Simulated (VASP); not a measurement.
# Fe3PO7 (Grattarolaite): cell size against the level of theory

Aim: relax Fe3PO7 (Grattarolaite) at several levels and hold each cell against experiment. The levels: LDA, PBEsol, r2SCAN, r2SCAN + rVV10, optB88-vdW, AM05 and PBEsol + D3(BJ). The start is a cell from a database of measured crystal structures.

Calculated with VASP 6.6.1; LDA, spin-polarised from a ferromagnetic start; plane waves and PAW (Fe, P, O), in the first sound run; inputs show where later runs differ.

Experimental background.

“Partial Antiferromagnetic Helical Order in Fe3PO4O3” (2019, arxiv:1910.08818) quotes from earlier work for Fe3PO4O3, rhombohedral, non-centrosymmetric (earlier work, 300 K): lattice constant a (a, hexagonal setting) 8.006 Å [literature value at room temperature]; lattice constant c (c, hexagonal setting) 6.863 Å [literature value at room temperature].

### 1. Set-up

Before any relaxation, the start is as follows. Symmetry: R3m, No. 160, trigonal system. The conventional cell has a = 8.006 Å, b = 8.006 Å, c = 6.863 Å, α = 90.00°, β = 90.00°, γ = 120.00°. Fe has 5 O at 1.89 to 2.19 Å nearest. P has 4 O at 1.50 to 1.57 Å nearest. O has 1 P at 1.57 Å and 3 Fe at 2.19 Å nearest. Nearest to O lie 3 Fe at 1.89 to 1.92 Å. O has 1 P at 1.50 Å and 1 Fe at 1.92 Å nearest. Farther neighbours and most contacts between anions are not listed.

As a file:

```xyz
11
Lattice="4.0030 2.3111 2.2877 -4.0030 2.3111 2.2877 0.0000 -4.6223 2.2877" Properties=species:S:1:pos:R:3 pbc="T T T"
Fe    1.5652   -0.9037    2.8081
Fe    0.0000    1.8073    2.8081
Fe   -1.5652   -0.9037    2.8081
P     0.0000    0.0000    0.0000
O     0.0000    0.0000    1.5709
O    -1.5103    0.8720    3.5363
O     0.0000   -1.7440    3.5363
O     1.5103    0.8720    3.5363
O     2.7581   -1.5924    4.1407
O     0.0000    3.1847    4.1407
O    -2.7581   -1.5924    4.1407
```

### 2. Relaxation with LDA

The start need not lie at this functional's minimum. ISIF = 3 frees volume, shape and positions, and EDIFFG sets the threshold on forces and stress at which the search stops. LDA, the lowest rung, knows the local density alone.

Input file INCAR:

```
SYSTEM = Fe3PO7
PREC = Accurate
ENCUT = 560
EDIFF = 1E-06
NELM = 100
ISMEAR = -1
SIGMA = 0.05
LREAL = .FALSE.
ALGO = Normal
GGA = CA
NBANDS = 58
ISPIN = 2
MAGMOM = 3 3 3 0 0 0 0 0 0 0 0
LASPH = .TRUE.
LMAXMIX = 4
LORBIT = 11
LWAVE = .FALSE.
LCHARG = .FALSE.
KPAR = 8
IBRION = 2
NSW = 60
ISIF = 3
EDIFFG = -0.01
```

Input file POSCAR:

```
Fe3PO7
1.0
    4.0030000000      2.3111331276      2.2876666667
   -4.0030000000      2.3111331276      2.2876666667
    0.0000000000     -4.6222662551      2.2876666667
Fe P O
3 1 7
Direct
    0.5395000000      0.1485000000      0.5395000000
    0.5395000000      0.5395000000      0.1485000000
    0.1485000000      0.5395000000      0.5395000000
    0.0000000000      0.0000000000      0.0000000000
    0.2289000000      0.2289000000      0.2289000000
    0.3895000000      0.7668000000      0.3895000000
    0.3895000000      0.3895000000      0.7668000000
    0.7668000000      0.3895000000      0.3895000000
    0.8330000000      0.1440000000      0.8330000000
    0.8330000000      0.8330000000      0.1440000000
    0.1440000000      0.8330000000      0.8330000000
```

Input file KPOINTS:

```
Automatic mesh
0
Gamma
4 4 4
0 0 0
```

PAW data sets: Fe, P and O (PBE family, release 64).

Started as:

```
mpirun -np 8 vasp_std
```

What it wrote:

```text
[banner, memory and clock lines left out]
running    8 mpi-ranks, on    1 nodes
 distrk:  each k-point on    1 cores,    8 groups
 distr:  one band on    1 cores,    1 groups

 POSCAR found type information on POSCAR FeP O
 POSCAR found :  3 types and      11 ions
|                                                                             |
|           W    W    AA    RRRRR   N    N  II  N    N   GGGG   !!!           |
|           W    W   A  A   R    R  NN   N  II  NN   N  G    G  !!!           |
|           W    W  A    A  R    R  N N  N  II  N N  N  G       !!!           |
|           W WW W  AAAAAA  RRRRR   N  N N  II  N  N N  G  GGG   !            |
|           WW  WW  A    A  R   R   N   NN  II  N   NN  G    G                |
|           W    W  A    A  R    R  N    N  II  N    N   GGGG   !!!           |
|                                                                             |
|     For optimal performance we recommend to set                             |
|       NCORE = 2 up to number-of-cores-per-socket                            |
|     NCORE specifies how many cores store one orbital (NPAR=cpu/NCORE).      |
|     This setting can greatly improve the performance of VASP for DFT.       |
|     The default, NCORE=1 might be grossly inefficient on modern             |
|     multi-core architectures or massively parallel machines. Do your        |
|     Unfortunately you need to use the default for GW and RPA                |
|     calculations (for HF NCORE is supported but not extensively tested      |
|     yet).                                                                   |
|                                                                             |

|                                                                             |
|               ----> ADVICE to this user running VASP <----                  |
|                                                                             |
|     You enforced a specific xc type in the INCAR file but a different       |
|     [... a line on the potential file left out ...]
|     I HOPE YOU KNOW WHAT YOU ARE DOING!                                     |
|                                                                             |

 LDA part: xc-table for (Slater(with rela. corr.)+CA(PZ))
 , standard interpolation
 POSCAR, INCAR and KPOINTS ok, starting setup
 FFT: planning ... GRIDC
 FFT: planning ... GRID_SOFT
 FFT: planning ... GRID
 WAVECAR not read
 entering main loop
       N       E                     dE             d eps       ncg     rms          rms(c)
DAV:   1     0.840436521213E+03    0.84044E+03   -0.32341E+04  3016   0.139E+03
DAV:   2     0.226280268016E+02   -0.81781E+03   -0.72932E+03  3166   0.382E+02
DAV:   3    -0.102713032349E+03   -0.12534E+03   -0.11735E+03  3468   0.169E+02
DAV:   4    -0.108499586487E+03   -0.57866E+01   -0.56878E+01  3728   0.391E+01
DAV:   5    -0.108663371830E+03   -0.16379E+00   -0.16347E+00  3544   0.646E+00    0.463E+01
DAV:   6    -0.100408222196E+03    0.82551E+01   -0.11018E+02  4224   0.961E+01    0.650E+01
DAV:   7    -0.908408061155E+02    0.95674E+01   -0.53367E+01  3946   0.117E+02    0.258E+01
DAV:   8    -0.893961061829E+02    0.14447E+01   -0.78623E+00  4628   0.236E+01    0.172E+01
DAV:   9    -0.886439173535E+02    0.75219E+00   -0.26065E+00  4888   0.227E+01    0.735E+00
DAV:  10    -0.889100945537E+02   -0.26618E+00   -0.83547E-01  4648   0.716E+00    0.785E+00
DAV:  11    -0.887011397268E+02    0.20895E+00   -0.59091E-01  4666   0.146E+01    0.153E+00
DAV:  12    -0.887162714669E+02   -0.15132E-01   -0.13051E-01  3212   0.179E+00    0.770E-01
DAV:  13    -0.887152338973E+02    0.10376E-02   -0.30394E-03  3826   0.318E-01    0.485E-01
DAV:  14    -0.887144548520E+02    0.77905E-03   -0.94903E-04  4368   0.246E-01    0.182E-01
DAV:  15    -0.887143337560E+02    0.12110E-03   -0.18104E-04  4738   0.179E-01    0.112E-01
DAV:  16    -0.887142820651E+02    0.51691E-04   -0.12095E-04  4742   0.179E-01    0.373E-02
DAV:  17    -0.887142859912E+02   -0.39262E-05   -0.44546E-05  4454   0.473E-02    0.195E-02
DAV:  18    -0.887142841925E+02    0.17987E-05   -0.22860E-06  2260   0.165E-02    0.987E-03
DAV:  19    -0.887142836817E+02    0.51084E-06   -0.10315E-06  1658   0.133E-02
   1 F= -.88714284E+02 E0= -.88669148E+02  d E =-.887143E+02  mag=    13.1633
 curvature:   0.00 expect dE= 0.000E+00 dE for cont linesearch  0.000E+00
 trial: gam= 0.00000 g(F)=  0.492E+00 g(S)=  0.100E+00 ort = 0.000E+00 (trialstep = 0.100E+01)
 search vector abs. value=  0.592E+00
 bond charge predicted
       N       E                     dE             d eps       ncg     rms          rms(c)
DAV:   1    -0.890770374109E+02   -0.36275E+00   -0.13720E+02  3022   0.527E+01    0.102E+01
DAV:   2    -0.888294210583E+02    0.24762E+00   -0.79592E+00  4546   0.203E+01    0.497E+00
DAV:   3    -0.887472141200E+02    0.82207E-01   -0.95892E-01  4212   0.133E+01    0.471E+00
DAV:   4    -0.886946414754E+02    0.52573E-01   -0.14157E-01  4678   0.558E+00    0.173E+00
DAV:   5    -0.886883008317E+02    0.63406E-02   -0.50935E-02  4054   0.122E+00    0.120E+00
DAV:   6    -0.886875420040E+02    0.75883E-03   -0.77225E-03  3996   0.533E-01    0.611E-01
DAV:   7    -0.886871927291E+02    0.34927E-03   -0.91616E-04  4428   0.278E-01    0.198E-01
DAV:   8    -0.886872852052E+02   -0.92476E-04   -0.59494E-04  4532   0.256E-01    0.179E-01
DAV:   9    -0.886873115485E+02   -0.26343E-04   -0.13556E-04  4526   0.818E-02    0.965E-02
DAV:  10    -0.886873403441E+02   -0.28796E-04   -0.20618E-05  4544   0.404E-02    0.126E-01
DAV:  11    -0.886873350632E+02    0.52809E-05   -0.35377E-05  4906   0.116E-01    0.502E-02
DAV:  12    -0.886873294174E+02    0.56458E-05   -0.36347E-05  4536   0.491E-02    0.219E-02
DAV:  13    -0.886873289394E+02    0.47795E-06   -0.12680E-05  2866   0.173E-02    0.228E-02
DAV:  14    -0.886873295136E+02   -0.57413E-06   -0.10128E-06  1722   0.154E-02
   2 F= -.88687330E+02 E0= -.88641268E+02  d E =0.269542E-01  mag=    11.1119
[... from here on, the cycles between the ionic steps are left out ...]
   3 F= -.88848587E+02 E0= -.88801931E+02  d E =-.134304E+00  mag=    12.3235
   4 F= -.89106810E+02 E0= -.89055970E+02  d E =-.258222E+00  mag=     6.4769
   5 F= -.88029346E+02 E0= -.87999150E+02  d E =0.819242E+00  mag=     0.0020
   6 F= -.89148731E+02 E0= -.89112784E+02  d E =-.300144E+00  mag=     0.0071
   7 F= -.89107337E+02 E0= -.89074894E+02  d E =-.258750E+00  mag=     0.0100
   8 F= -.89239894E+02 E0= -.89205707E+02  d E =-.391306E+00  mag=     0.0203
   9 F= -.89298531E+02 E0= -.89265801E+02  d E =-.586376E-01  mag=     0.0271
  10 F= -.89306179E+02 E0= -.89274287E+02  d E =-.662857E-01  mag=     0.0289
  11 F= -.89396646E+02 E0= -.89365329E+02  d E =-.904670E-01  mag=     0.0275
  12 F= -.89537242E+02 E0= -.89507290E+02  d E =-.231063E+00  mag=     0.0199
  13 F= -.89542364E+02 E0= -.89512661E+02  d E =-.236185E+00  mag=     0.0154
  14 F= -.89564346E+02 E0= -.89534549E+02  d E =-.219820E-01  mag=     0.0126
  15 F= -.89586053E+02 E0= -.89556015E+02  d E =-.436887E-01  mag=     0.0108
  16 F= -.89590508E+02 E0= -.89560645E+02  d E =-.445500E-02  mag=     0.0090
  17 F= -.89594085E+02 E0= -.89564542E+02  d E =-.803156E-02  mag=     0.0067
  18 F= -.89596340E+02 E0= -.89566703E+02  d E =-.225504E-02  mag=     0.0052
  19 F= -.89597011E+02 E0= -.89567292E+02  d E =-.292669E-02  mag=     0.0044
  20 F= -.89598735E+02 E0= -.89568934E+02  d E =-.172383E-02  mag=     0.0038
  21 F= -.89599116E+02 E0= -.89569255E+02  d E =-.210467E-02  mag=     0.0033
  22 F= -.89599764E+02 E0= -.89569793E+02  d E =-.647604E-03  mag=     0.0031
  23 F= -.89600107E+02 E0= -.89569978E+02  d E =-.990507E-03  mag=     0.0029
  24 F= -.89600417E+02 E0= -.89570331E+02  d E =-.310494E-03  mag=     0.0026
  25 F= -.89600417E+02 E0= -.89570331E+02  d E =-.310450E-03  mag=     0.0026
 curvature:  -0.63 expect dE=-0.462E-04 dE for cont linesearch -0.124E-07
 trial: gam= 0.06430 g(F)=  0.545E-04 g(S)=  0.191E-04 ort =-0.632E-05 (trialstep = 0.622E+00)
 search vector abs. value=  0.812E-04
 bond charge predicted
       N       E                     dE             d eps       ncg     rms          rms(c)
DAV:   1    -0.896004465145E+02   -0.29489E-04   -0.57248E-03  3048   0.324E-01    0.367E-02
DAV:   2    -0.896004459670E+02    0.54751E-06   -0.11301E-04  4192   0.666E-02    0.148E-02
DAV:   3    -0.896004439546E+02    0.20124E-05   -0.83165E-06  3756   0.194E-02    0.856E-03
DAV:   4    -0.896004434853E+02    0.46929E-06   -0.13831E-06  1820   0.162E-02
  26 F= -.89600443E+02 E0= -.89570365E+02  d E =-.264482E-04  mag=     0.0025
 trial-energy change:   -0.000026  1 .order   -0.000029   -0.000046   -0.000012
 step:   0.8324(harm=  0.8324)  dis= 0.00053  next Energy=   -89.600448 (dE=-0.305E-04)
 reached required accuracy - stopping structural energy minimisation
```

Run time: 11 min. Hardware: 8 MPI ranks of Intel Xeon Platinum 8175M at 2.50GHz (Skylake/Cascade Lake), shared host; peak memory 3 GiB.

Lines that name or quote the potential files are left out of all logs, and their timing lines are given in words.

(Part 1 of 6 ends here.)

[Lines on the potential files, build, host, timing and source positions are cut from VASP's logs without a mark.]

[Logs are printed without paths, hosts, clocks, repeated set-up lines and the standing remarks that a program may print on its own settings, such as how far it seeks lower states.]

[Hosts, paths, dates, database ids (printed as entryN), source tags and the programs' standing remarks are cut or masked in the printed files.]

[A measured line is paired with the nearest computed mode of its activity, which favours agreement.]

[In band tables of VASP the shares of atoms and orbitals are scaled to a sum of 1 inside the atoms' spheres.]
